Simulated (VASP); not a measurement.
# MgSc (Pmma) in VASP: a series of runs

Runs on MgSc. Level: PBEsol. Tasks: single point.

All numbers are computed with VASP 6.6.1; they aren't measurements. Logs are shortened: lines on timing, memory, paths and dates and some standing lists are left out, and cuts for length are marked.

## (1) The cell of the first run

The structure is orthorhombic, space group Pmma (No. 51). The conventional cell has a = 5.216 Å, b = 3.374 Å, c = 5.367 Å, α = 90.00°, β = 90.00°, γ = 90.00°. Mg (site symmetry mm2) has 8 Sc at 3.16 to 3.18 Å and 6 Mg at 3.34 to 4.19 Å within 4.2 Å. Sc (site symmetry mm2) has 8 Mg at 3.16 to 3.18 Å and 6 Sc at 3.35 to 4.18 Å within 4.2 Å.

## (2) Single point, PBEsol

File INCAR:

```
ALGO = Normal ; EDIFF = 1E-7
ENCUT = 520 ; GGA = PS
ISIF = 2 ; ISMEAR = 1
LASPH = T ; LCHARG = T
LELF = T ; LREAL = F
LVHAR = T ; LWAVE = F
NBANDS = 21 ; NELM = 80
PREC = Accurate ; SIGMA = 0.1
```

File KPOINTS:

```
k-points
0
Gamma
  5 7 5
```

File POSCAR:

```
MgSc
1.0
    5.2159514890      0.0000000000      0.0000000000
    0.0000000000      3.3739711718      0.0000000000
    0.0000000000      0.0000000000      5.3666846090
Mg Sc
2 2
Direct
    0.7500000000      0.5000000000      0.8054120000
    0.2500000000      0.5000000000      0.1945880000
    0.7500000000      0.0000000000      0.3040470000
    0.2500000000      0.0000000000      0.6959530000
```

Potentials or basis: VASP PAW PBE potentials, release 64 (Mg, Sc_sv).

Command:

```sh
$ cat potpaw_PBE.64/Mg/POTCAR potpaw_PBE.64/Sc_sv/POTCAR > POTCAR
$ mpirun -np 1 vasp_std > vasp.out
```

OUTCAR:

```text
EDIFF = 1E-7
   ENCUT = 520
   GGA = PS
   ISIF = 2
   ISMEAR = 1
   LASPH = T
   LREAL = F
   NELM = 80
   PREC = Accurate

 ion  position               nearest neighbor table
   1  0.750  0.500  0.805-   4 3.16   4 3.16   4 3.16   4 3.16   3 3.16   3 3.16   3 3.18   3 3.18
                             2 3.34   2 3.34
   2  0.250  0.500  0.195-   3 3.16   3 3.16   3 3.16   3 3.16   4 3.16   4 3.16   4 3.18   4 3.18
                             1 3.34   1 3.34
   3  0.750  0.000  0.304-   2 3.16   2 3.16   2 3.16   2 3.16   1 3.16   1 3.16   1 3.18   1 3.18
                             4 3.35   4 3.35
   4  0.250  0.000  0.696-   1 3.16   1 3.16   1 3.16   1 3.16   2 3.16   2 3.16   2 3.18   2 3.18
                             3 3.35   3 3.35

  LATTYP: Found a simple orthorhombic cell.
 ALAT       =     3.3739711718
 B/A-ratio  =     1.5459383686
 C/A-ratio  =     1.5906136525

  Lattice vectors:

 A1 = (   0.0000000000,  -3.3739711718,   0.0000000000)
 A2 = (   5.2159514890,   0.0000000000,   0.0000000000)
 A3 = (   0.0000000000,   0.0000000000,   5.3666846090)

Analysis of symmetry for initial positions (statically):
=====================================================================
 Subroutine PRICEL returns:
 Original cell was already a primitive cell.

 Routine SETGRP: Setting up the symmetry group for a
 simple orthorhombic supercell.

 Subroutine GETGRP returns: Found  8 space group operations
 (whereof  4 operations were pure point group operations)
 out of a pool of  8 trial point group operations.

The static configuration has the point symmetry C_2h.
 The point group associated with its full space group is D_2h.

Analysis of symmetry for dynamics (positions and initial velocities):
=====================================================================
 Subroutine PRICEL returns:
 Original cell was already a primitive cell.

 Routine SETGRP: Setting up the symmetry group for a
 simple orthorhombic supercell.

 Subroutine GETGRP returns: Found  8 space group operations
 (whereof  4 operations were pure point group operations)
 out of a pool of  8 trial point group operations.

The dynamic configuration has the point symmetry C_2h.
 The point group associated with its full space group is D_2h.

 Subroutine INISYM returns: Found  8 space group operations
 (whereof  4 operations are pure point group operations),
 and found     1 'primitive' translations

----------------------------------------------------------------------------------------

                                     Primitive cell

  volume of cell :      94.4454

  direct lattice vectors                    reciprocal lattice vectors
     5.215951489  0.000000000  0.000000000     0.191719574  0.000000000  0.000000000
     0.000000000  3.373971172  0.000000000     0.000000000  0.296386646  0.000000000
     0.000000000  0.000000000  5.366684609     0.000000000  0.000000000  0.186334781

  length of vectors
     5.215951489  3.373971172  5.366684609     0.191719574  0.296386646  0.186334781

  position of ions in fractional coordinates (direct lattice)
     0.750000000  0.500000000  0.805412000
     0.250000000  0.500000000  0.194588000
     0.750000000  0.000000000  0.304047000
     0.250000000  0.000000000  0.695953000

  ion indices of the primitive-cell ions
   primitive index   ion index
                 1           1
                 2           2
                 3           3
                 4           4

----------------------------------------------------------------------------------------

 KPOINTS: k-points

Automatic generation of k-mesh.
 Grid dimensions read from file:
 generate k-points for:    5    7    5

 Generating k-lattice:

  Cartesian coordinates                     Fractional coordinates (reciprocal lattice)
     0.038343915  0.000000000  0.000000000     0.200000000  0.000000000  0.000000000
     0.000000000  0.042340949  0.000000000     0.000000000  0.142857143  0.000000000
     0.000000000  0.000000000  0.037266956     0.000000000  0.000000000  0.200000000

  Length of vectors
     0.038343915  0.042340949  0.037266956

  Shift w.r.t. Gamma in fractional coordinates (k-lattice)
     0.000000000  0.000000000  0.000000000

 Subroutine IBZKPT returns following result:
 ===========================================

 Found     36 irreducible k-points:

 Following reciprocal coordinates:
            Coordinates               Weight
  0.000000  0.000000  0.000000      1.000000
  0.200000  0.000000  0.000000      2.000000
  0.400000  0.000000  0.000000      2.000000
  0.000000  0.142857  0.000000      2.000000
  0.200000  0.142857  0.000000      4.000000
  0.400000  0.142857  0.000000      4.000000
[... 16 lines left out ...]
  0.200000  0.428571  0.200000      8.000000
  0.400000  0.428571  0.200000      8.000000
 [... further k-points ...]
   k-points           NKPTS =     36   k-points in BZ     NKDIM =     36   number of bands    NBANDS=     21
   number of dos      NEDOS =    301   number of ions     NIONS =      4
   total plane-waves  NPLWV =  44800
   dimension x,y,z NGX =    40 NGY =   28 NGZ =   40
   dimension x,y,z NGXF=    80 NGYF=   56 NGZF=   80
   ions per type =               2   2
   NGX,Y,Z   is equivalent  to a cutoff of  12.75, 13.80, 12.39 a.u.
   NGXF,Y,Z  is equivalent  to a cutoff of  25.50, 27.59, 24.78 a.u.
 SYSTEM =  unknown system
   PREC   = accura    normal or accurate (medium, high low for compatibility)
   ISTART =      0    job   : 0-new  1-cont  2-samecut
   ICHARG =      2    charge: 1-file 2-atom 10-const
   ISPIN  =      1    spin polarized calculation?
   LNONCOLLINEAR =      F non collinear calculations
   LSORBIT =      F    spin-orbit coupling
   LASPH  =      T    aspherical Exc in radial PAW
   ENCUT  =  520.0 eV  38.22 Ry    6.18 a.u.   9.70  6.27  9.98*2*pi/ulx,y,z
   NELM   =     80;   NELMIN=  2; NELMDL= -5     # of ELM steps
   EDIFF  = 0.1E-06   stopping-criterion for ELM
   LREAL  =      F    real-space projection
   EDIFFG = 0.1E-05   stopping-criterion for IOM
   NSW    =      0    number of steps for IOM
   IBRION =     -1    ionic relax: 0-MD 1-quasi-New 2-CG
   NFREE  =      0    steps in history (QN), initial steepest desc. (CG)
   ISIF   =      2    stress and relaxation
   ISYM   =      2    0-nonsym 1-usesym 2-fastsym
   POTIM  = 0.5000    time-step for ionic-motion
   TEBEG  =    0.0;   TEEND  =   0.0 temperature during run
   PSTRESS=    0.0 pullay stress
   NELECT =      26.0000    total number of electrons
   NUPDOWN=      -1.0000    fix difference up-down
   EMIN   =  10.00;   EMAX   =-10.00  energy-range for DOS
   EFERMI =   0.00;   METHOD = LEGACY
   ISMEAR =     1;   SIGMA  =   0.10  broadening in eV -4-tet -1-fermi 0-gaus
   EFERMI_NEDOS =   21; number of points for ismear=-14 and -15
   IALGO  =     38    algorithm
   IMIX   =      4    mixing-type and parameters
     AMIX     =   0.40;   BMIX     =  1.00
     AMIX_MAG =   1.60;   BMIX_MAG =  1.00
  volume/ion in A,a.u.               =      23.61       159.34
  Fermi-wavevector in a.u.,A,eV,Ry     =   1.064974  2.012509 15.431311  1.134169
  Thomas-Fermi vector in A             =   2.200510
   LORBIT       =      0    0 simple, 1 ext, 2 COOP (PROOUT), +10 PAW based schemes
   GGA     = PS    functional components
   LHFCALC =     F    Hartree Fock is set to
   AEXX    =    0.0000 exact exchange contribution
   IVDW    =     0    specifies the selected vdW correction
   LEPSILON=     F    determine dielectric tensor
   LRPA    =     F    only Hartree local field effects (RPA)
 non-spin polarized calculation
 Methfessel and Paxton  Order N= 1 SIGMA  =   0.10
  energy-cutoff  :      520.00
  volume of cell :       94.45
 maximum number of plane-waves:      2574
 NGX is ok and might be reduce to    40
   NGX = 19   NGY = 13   NGZ = 19

 number of electron      25.9999994 magnetization

 Free energy of the ion-electron system (eV)
  ---------------------------------------------------
  ext. energy  EPLUGINS =         0.00000000
  ---------------------------------------------------
  free energy    TOTEN  =       -16.70638462 eV

  energy without entropy =      -16.70490037  energy(sigma->0) =      -16.70588987

 E-fermi :   3.0007     XC(G=0):  -9.3260

 val. band max:        2.9841788782   @ k =   0.4000   0.1429   0.0000
 cond. band min:       3.0058873638   @ k =   0.2000   0.1429   0.0000
 fundamental gap:      0.0217084856
 Fermi energy:         3.0006600459

 k-point     1 :       0.0000    0.0000    0.0000
  band No.  band energies     occupation
      1     -46.6207      2.00000
      2     -46.6055      2.00000
      3     -25.3794      2.00000
      4     -25.3621      2.00000
      5     -25.2985      2.00000
      6     -25.2812      2.00000
[... 13 lines left out ...]
     20       5.4663      0.00000
     21       5.5963      0.00000

 k-point     2 :       0.2000    0.0000    0.0000
  band No.  band energies     occupation
      1     -46.6192      2.00000
      2     -46.6069      2.00000
      3     -25.3781      2.00000
      4     -25.3637      2.00000
      5     -25.2969      2.00000
      6     -25.2834      2.00000
[... 13 lines left out ...]
     20       5.4522      0.00000
     21       5.5127      0.00000

 k-point     3 :       0.4000    0.0000    0.0000
  band No.  band energies     occupation
      1     -46.6154      2.00000
      2     -46.6107      2.00000
      3     -25.3740      2.00000
      4     -25.3682      2.00000
      5     -25.2931      2.00000
      6     -25.2882      2.00000
[... 13 lines left out ...]
     20       5.4324      0.00000
     21       5.4879      0.00000

 k-point     4 :       0.0000    0.1429    0.0000
  band No.  band energies     occupation
      1     -46.6182      2.00000
      2     -46.6030      2.00000
      3     -25.3761      2.00000
      4     -25.3588      2.00000
      5     -25.2957      2.00000
      6     -25.2785      2.00000
[... 13 lines left out ...]
     20       5.5695      0.00000
     21       5.6542      0.00000

 k-point     5 :       0.2000    0.1429    0.0000
  band No.  band energies     occupation
      1     -46.6167      2.00000
      2     -46.6045      2.00000
      3     -25.3747      2.00000
      4     -25.3604      2.00000
      5     -25.2941      2.00000
      6     -25.2807      2.00000
[... 13 lines left out ...]
     20       5.3898      0.00000
     21       5.6072      0.00000

 k-point     6 :       0.4000    0.1429    0.0000
  band No.  band energies     occupation
      1     -46.6129      2.00000
      2     -46.6083      2.00000
      3     -25.3707      2.00000
      4     -25.3649      2.00000
      5     -25.2903      2.00000
      6     -25.2854      2.00000
[... 13 lines left out ...]
     20       5.1297      0.00000
     21       5.8864      0.00000

 k-point     7 :       0.0000    0.2857    0.0000
  band No.  band energies     occupation
      1     -46.6125      2.00000
      2     -46.5975      2.00000
      3     -25.3685      2.00000
      4     -25.3515      2.00000
      5     -25.3442      2.00000
      6     -25.3246      2.00000
[... 13 lines left out ...]
     20       5.6110      0.00000
     21       6.0451      0.00000
[... 291 lines left out ...]
      1     -46.6109      2.00000
      2     -46.5992      2.00000
      3     -25.3680      2.00000
      4     -25.3515      2.00000
      5     -25.3418      2.00000
      6     -25.3268      2.00000
[... 13 lines left out ...]
     20       5.4034      0.00000
     21       5.8461      0.00000

 k-point    21 :       0.4000    0.2857    0.2000
  band No.  band energies     occupation
      1     -46.6073      2.00000
      2     -46.6028      2.00000
      3     -25.3666      2.00000
      4     -25.3595      2.00000
      5     -25.3371      2.00000
      6     -25.3313      2.00000
[... 13 lines left out ...]
     20       4.9527     -0.00000
     21       5.9707      0.00000

 k-point    22 :       0.0000    0.4286    0.2000
  band No.  band energies     occupation
      1     -46.6078      2.00000
      2     -46.5933      2.00000
      3     -25.3958      2.00000
      4     -25.3751      2.00000
      5     -25.3606      2.00000
      6     -25.3429      2.00000
[... 13 lines left out ...]
     20       5.5718      0.00000
     21       6.7144      0.00000

 k-point    23 :       0.2000    0.4286    0.2000
  band No.  band energies     occupation
      1     -46.6064      2.00000
      2     -46.5947      2.00000
      3     -25.3938      2.00000
      4     -25.3770      2.00000
      5     -25.3618      2.00000
      6     -25.3455      2.00000
[... 13 lines left out ...]
     20       5.5900      0.00000
     21       5.9652      0.00000

 k-point    24 :       0.4000    0.4286    0.2000
  band No.  band energies     occupation
      1     -46.6028      2.00000
      2     -46.5983      2.00000
      3     -25.3885      2.00000
      4     -25.3821      2.00000
      5     -25.3604      2.00000
      6     -25.3534      2.00000
[... 13 lines left out ...]
     20       5.0855      0.00000
     21       6.1441      0.00000

 [... further k-points ...]

------------------------ aborting loop because EDIFF is reached ----------------------------------------

  FORCE on cell =-STRESS in cart. coord.  units (eV):
  Direction    XX          YY          ZZ          XY          YZ          ZX
  --------------------------------------------------------------------------------------
  -------------------------------------------------------------------------------------
  Total       -1.1227996     -1.0729924     -0.9872723      0.0000000      0.0000000      0.0000000
  in kB      -19.0472305    -18.2022992    -16.7481392      0.0000000      0.0000000      0.0000000
  external PRESSURE =     -17.9992230 kB  Pullay stress =       0.0000000 kB

 VOLUME and BASIS-vectors are now :
 -----------------------------------------------------------------------------
  energy-cutoff  :      520.00
  volume of cell :       94.45
      direct lattice vectors                 reciprocal lattice vectors
     5.215951489  0.000000000  0.000000000     0.191719574  0.000000000  0.000000000
     0.000000000  3.373971172  0.000000000     0.000000000  0.296386646  0.000000000
     0.000000000  0.000000000  5.366684609     0.000000000  0.000000000  0.186334781

 POSITION                                       TOTAL-FORCE (eV/Angst)
 -----------------------------------------------------------------------------------
      3.91196      1.68699      4.32239         0.000000     -0.000000     -0.072872
      1.30399      1.68699      1.04429         0.000000      0.000000      0.072872
      3.91196      0.00000      1.63172         0.000000      0.000000     -0.005468
      1.30399      0.00000      3.73496        -0.000000      0.000000      0.005468
 -----------------------------------------------------------------------------------
    total drift:                                0.000000     -0.000000     -0.000000

  FREE ENERGIE OF THE ION-ELECTRON SYSTEM (eV)
  ---------------------------------------------------
  free  energy   TOTEN  =       -16.7063846219 eV

  energy  without entropy=      -16.7049003657  energy(sigma->0) =      -16.70588987
```

It took 76 s on 1 thread of Intel Xeon Platinum 8488C (Sapphire Rapids), shared host; peak memory 0.23 GiB.

What came out:

```yaml
Free_energy: -16.7064 eV
Pressure: -1.8 GPa
Largest_force: 0.073 eV/Å
Band_gap_on_the_k_mesh: zero (bands 13 and 14 overlap by 0.62 eV)
```

Forces in eV/Å, atoms in the order of the input:
```
Mg   0.000  0.000 -0.073
Mg   0.000  0.000  0.073
Sc   0.000  0.000 -0.005
Sc   0.000  0.000  0.005
```

Levels at points of the mesh, in eV from the Fermi level:
```
           k point  band 9  band 10  band 11  band 12  band 13  band 14  band 15  band 16  band 17  band 18
(0.00, 0.00, 0.00)   -5.95    -2.33    -0.88    -0.68    -0.59    -0.06    -0.06     1.91     1.98     2.17
```

Caveat: the PAW data sets were made with another functional, which shifts forces and pressure a little.

## (3) Single point, PBEsol

This run uses another cell than the first one, of 24.31 Å³/atom.

File INCAR:

```
SYSTEM = MgSc
PREC = Accurate
ENCUT = 520
EDIFF = 1E-6
ISMEAR = 1
SIGMA = 0.1
LREAL = .FALSE.
LASPH = .TRUE.
NELM = 80
ALGO = Normal
ISIF = 2
LWAVE = .FALSE.
LCHARG = .TRUE.
GGA = PS
LELF = .TRUE.
LVHAR = .TRUE.
NBANDS = 21
```

File KPOINTS:

```
Automatic mesh
0
G
  5 7 5
  0 0 0
```

File POSCAR:

```
MgSc
1.0
    5.2670915295      0.0000000000      0.0000000000
    0.0000000000      3.4070514300      0.0000000000
    0.0000000000      0.0000000000      5.4193025193
Mg Sc
2 2
Direct
    0.7500000000      0.5000000000      0.8054120000
    0.2500000000      0.5000000000      0.1945880000
    0.7500000000      0.0000000000      0.3040470000
    0.2500000000      0.0000000000      0.6959530000
```

Potentials or basis: VASP PAW PBE potentials, release 64 (Mg, Sc_sv).

Command:

```sh
$ cat potpaw_PBE.64/Mg/POTCAR potpaw_PBE.64/Sc_sv/POTCAR > POTCAR
$ mpirun -np 1 vasp_std > vasp.out
```

Wall time 62 s (1 thread of Intel Xeon Platinum 8488C (Sapphire Rapids), shared host); peak memory 0.23 GiB.

Results (log left out):

```
Free energy            : -16.6646 eV
Pressure               : -3.0 GPa
Largest force          : 0.075 eV/Å
Band gap on the k mesh : zero (bands 13 and 14 overlap by 0.62 eV)
```

Forces on the atoms (eV/Å):
```
Mg   0.000  0.000 -0.075
Mg   0.000  0.000  0.075
Sc   0.000  0.000  0.006
Sc   0.000  0.000 -0.006
```

Stress tensor (GPa, compression positive):
```
-3.15  0.00  0.00
 0.00 -3.04  0.00
 0.00  0.00 -2.92
```

Levels at points of the mesh, in eV from the Fermi level:
```tsv
k point	band 9	band 10	band 11	band 12	band 13	band 14	band 15	band 16	band 17	band 18
(0.00, 0.00, 0.00)	-5.86	-2.29	-0.88	-0.68	-0.59	-0.05	-0.05	1.84	1.91	2.09
```

Caveat: the cell stands under tension; the PAW data sets were made with another functional, which shifts forces and pressure a little.

[end of part 1 of 2]

The gap in the log of VASP goes by the Fermi energy; the results here count the filled bands.